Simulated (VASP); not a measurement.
# GdP (Fm-3m) in VASP: reference runs, part 3 of 3

VASP 6.6.1. Earlier steps stand in the parts before.

## 10. Single point, PBE, collinear spin, ferromagnetic start (atoms moved at random, drawn with an rms of 0.05 Å)

INCAR reads:

```
SYSTEM = GdP
PREC = Accurate
ENCUT = 520
EDIFF = 1E-7
ISMEAR = -1
SIGMA = 0.05
LREAL = .False.
LASPH = .True.
NELM = 100
ALGO = Normal
ISIF = 2
LWAVE = .False.
LCHARG = .False.
ISPIN = 2
MAGMOM = 7 0
LORBIT = 11
LMAXMIX = 6
GGA = PE
NBANDS = 22
```

KPOINTS reads:

```
Automatic mesh
0
Gamma
  8 8 8
  0 0 0
```

POSCAR reads:

```
GdP
1.0
    0.0000000000      2.8699375197      2.8699375197
    2.8699375197      0.0000000000      2.8699375197
    2.8699375197      2.8699375197      0.0000000000
Gd P
1 1
Direct
    0.0152510000     -0.0085850000     -0.0037140000
    0.5038690000      0.4816470000      0.5020390000
```

Potentials or basis: VASP PAW PBE potentials, release 64 (Gd, P).

The run is started by

```bash
cat potpaw_PBE.64/Gd/POTCAR potpaw_PBE.64/P/POTCAR > POTCAR
mpirun -np 1 vasp_std > vasp.out
```

OUTCAR:

```text
SYSTEM = GdP
   PREC = Accurate
   ENCUT = 520
   EDIFF = 1E-7
   ISMEAR = -1
   LREAL = .False.
   LASPH = .True.
   NELM = 100
   ISIF = 2
   ISPIN = 2
   LORBIT = 11
   GGA = PE

 ion  position               nearest neighbor table
   1  0.015  0.991  0.996-   2 2.81   2 2.85   2 2.86   2 2.88   2 2.89   2 2.93
   2  0.504  0.482  0.502-   1 2.81   1 2.85   1 2.86   1 2.88   1 2.89   1 2.93

  LATTYP: Found a face centered cubic cell.
 ALAT       =     5.7398750394

  Lattice vectors:

 A1 = (   0.0000000000,   2.8699375197,   2.8699375197)
 A2 = (   2.8699375197,   0.0000000000,   2.8699375197)
 A3 = (   2.8699375197,   2.8699375197,   0.0000000000)

Analysis of symmetry for initial positions (statically):
=====================================================================
 Subroutine PRICEL returns:
 Original cell was already a primitive cell.

 Routine SETGRP: Setting up the symmetry group for a
 face centered cubic supercell.

 Subroutine GETGRP returns: Found  1 space group operations
 (whereof  1 operations were pure point group operations)
 out of a pool of 48 trial point group operations.

The static configuration has the point symmetry C_1 .

Analysis of symmetry for dynamics (positions and initial velocities):
=====================================================================
 Subroutine PRICEL returns:
 Original cell was already a primitive cell.

 Routine SETGRP: Setting up the symmetry group for a
 face centered cubic supercell.

 Subroutine GETGRP returns: Found  1 space group operations
 (whereof  1 operations were pure point group operations)
 out of a pool of 48 trial point group operations.

The dynamic configuration has the point symmetry C_1 .

Analysis of structural, dynamic, and magnetic symmetry:
[... 149 lines left out ...]

 Free energy of the ion-electron system (eV)
  ---------------------------------------------------
  ext. energy  EPLUGINS =         0.00000000
  ---------------------------------------------------
  free energy    TOTEN  =       -20.31175889 eV

  energy without entropy =      -20.31036323  energy(sigma->0) =      -20.31106106

 E-fermi :   4.0283     XC(G=0): -10.3353

 val. band max:        3.9913407434   @ k =   0.0000   0.5000   0.5000
 cond. band min:       4.0520511254   @ k =   0.1250   0.0000   0.1250
 fundamental gap:      0.0607103820
 Fermi energy:         4.0282971147

 spin component 1

 k-point     1 :       0.0000    0.0000    0.0000
  band No.  band energies     occupation
      1     -40.5063      1.00000
      2     -17.7812      1.00000
      3     -17.7797      1.00000
      4     -17.7796      1.00000
      5      -6.1733      1.00000
      6      -0.2082      1.00000
[... 589 lines left out ...]
     21      11.3081      0.00000
     22      13.9375      0.00000

 [... further k-points ...]

 spin component 2

 k-point     1 :       0.0000    0.0000    0.0000
  band No.  band energies     occupation
      1     -37.3818      1.00000
      2     -15.5719      1.00000
      3     -15.5702      1.00000
      4     -15.5702      1.00000
      5      -6.1281      1.00000
      6       3.7620      0.99516
[... 589 lines left out ...]
     21      11.6918      0.00000
     22      14.6248      0.00000

 [... further k-points ...]

------------------------ aborting loop because EDIFF is reached ----------------------------------------

  FORCE on cell =-STRESS in cart. coord.  units (eV):
  Direction    XX          YY          ZZ          XY          YZ          ZX
  --------------------------------------------------------------------------------------
  -------------------------------------------------------------------------------------
  Total       -0.0880272     -0.0844788      0.0136120     -0.0017923     -0.0093619     -0.0062877
  in kB       -2.9831857     -2.8629304      0.4613027     -0.0607398     -0.3172676     -0.2130874
  external PRESSURE =      -1.7949378 kB  Pullay stress =       0.0000000 kB

 VOLUME and BASIS-vectors are now :
 -----------------------------------------------------------------------------
  energy-cutoff  :      520.00
  volume of cell :       47.28
      direct lattice vectors                 reciprocal lattice vectors
     0.000000000  2.869937520  2.869937520    -0.174219821  0.174219821  0.174219821
     2.869937520  0.000000000  2.869937520     0.174219821 -0.174219821  0.174219821
     2.869937520  2.869937520  0.000000000     0.174219821  0.174219821 -0.174219821

 POSITION                                       TOTAL-FORCE (eV/Angst)
 -----------------------------------------------------------------------------------
      5.70458      2.90305      2.88907        -0.049861     -0.070687     -0.268487
      2.82312      2.88689      2.82837         0.049861      0.070687      0.268487
 -----------------------------------------------------------------------------------
    total drift:                                0.000594     -0.000540      0.000755

  FREE ENERGIE OF THE ION-ELECTRON SYSTEM (eV)
  ---------------------------------------------------
  free  energy   TOTEN  =       -20.3117588889 eV

  energy  without entropy=      -20.3103632289  energy(sigma->0) =      -20.31106106

 total charge

# of ion       s       p       d       f       tot
--------------------------------------------------
    1        2.027   5.627   0.514   6.998  15.167
    2        1.029   1.538   0.000   0.000   2.568
--------------------------------------------------
tot          3.057   7.165   0.514   6.998  17.734

 magnetization (x)

# of ion       s       p       d       f       tot
--------------------------------------------------
    1       -0.006  -0.084   0.075   6.809   6.793
    2       -0.008  -0.050   0.000   0.000  -0.058
--------------------------------------------------
tot         -0.014  -0.134   0.075   6.809   6.735
```

OSZICAR:

```text
N       E                     dE             d eps       ncg     rms          rms(c)
DAV:   1     0.126677410133E+03    0.12668E+03   -0.80426E+03 32306   0.501E+03
DAV:   2     0.122482526980E+01   -0.12545E+03   -0.11106E+03 31796   0.412E+02
DAV:   3    -0.166129758404E+02   -0.17838E+02   -0.17472E+02 34172   0.105E+02
[... 28 lines left out ...]
DAV:  32    -0.203117586189E+02    0.75763E-04   -0.17101E-04 30430   0.506E-01    0.394E-01
DAV:  33    -0.203117581316E+02    0.48726E-06   -0.58085E-05 44338   0.128E-01    0.147E-01
DAV:  34    -0.203117584955E+02   -0.36381E-06   -0.63072E-06 43604   0.350E-02    0.116E-01
DAV:  35    -0.203117589540E+02   -0.45850E-06   -0.13716E-06 37288   0.871E-03    0.275E-02
DAV:  36    -0.203117588889E+02    0.65019E-07   -0.36267E-07 30646   0.202E-02
   1 F= -.20311759E+02 E0= -.20311061E+02  d E =-.139566E-02  mag=     6.9890
```

stdout:

```text
POSCAR found type information on POSCAR GdP
 POSCAR found :  2 types and       2 ions
 scaLAPACK will be used
 LDA part: xc-table for (Slater+PW92), standard interpolation
 POSCAR, INCAR and KPOINTS ok, starting setup
 FFT: planning ... GRIDC
 FFT: planning ... GRID_SOFT
 FFT: planning ... GRID
 WAVECAR not read
 entering main loop
```

It took 31 min on 1 thread of Intel Xeon Platinum 8488C (Sapphire Rapids), shared host; peak memory 0.55 GiB.

Results:

```yaml
Free_energy: -20.3118 eV
Pressure: -0.2 GPa
Largest_force: 0.282 eV/Å
Band_gap_on_the_k_mesh: none (metal or under the smearing width)
Net_moment: 6.99 μB per cell
Site_moments: Gd +6.79; P -0.06 μB
Valence_electrons_inside_the_program's_atomic_spheres: Gd 15.17; P 2.57
```

Forces on the atoms (eV/Å):
```
Gd  -0.050 -0.071 -0.268
P    0.050  0.071  0.268
```

Stress tensor (GPa, compression positive):
```
-0.30 -0.01 -0.02
-0.01 -0.29 -0.03
-0.02 -0.03  0.05
```

Caveat: spin-orbit coupling is left out, which moves the levels of the heavy elements; a cell with one magnetic atom can't hold antiferromagnetic order, which such compounds often take; without U or exact exchange the f levels are misplaced, which can shift volumes. The state reached can hang on the start; a lower one may exist.

## 11. The runs side by side

```tsv
task	cell	gap on the mesh (eV)	pressure (GPa)	moment (μB)
single point	as given	none	-0.3	6.99
equation of state	as given	-	-	-
single point	atoms moved at random, drawn with an rms of 0.05 Å	none	-0.2	6.99
```

Alike in all rows: level PBE; potentials or basis VASP PAW PBE potentials, release 64 (Gd, P); spin collinear, ferromagnetic start; k mesh 8 × 8 × 8; cutoff (eV) 520; smearing fermi-dirac 0.05 eV.

Caveats: spin-orbit coupling is left out, which moves the levels of the heavy elements; without U or exact exchange the f levels are misplaced, which can shift volumes; a cell with one magnetic atom can't hold antiferromagnetic order, which such compounds often take (some runs).

Absolute energies hang on the potentials; compare differences alone.
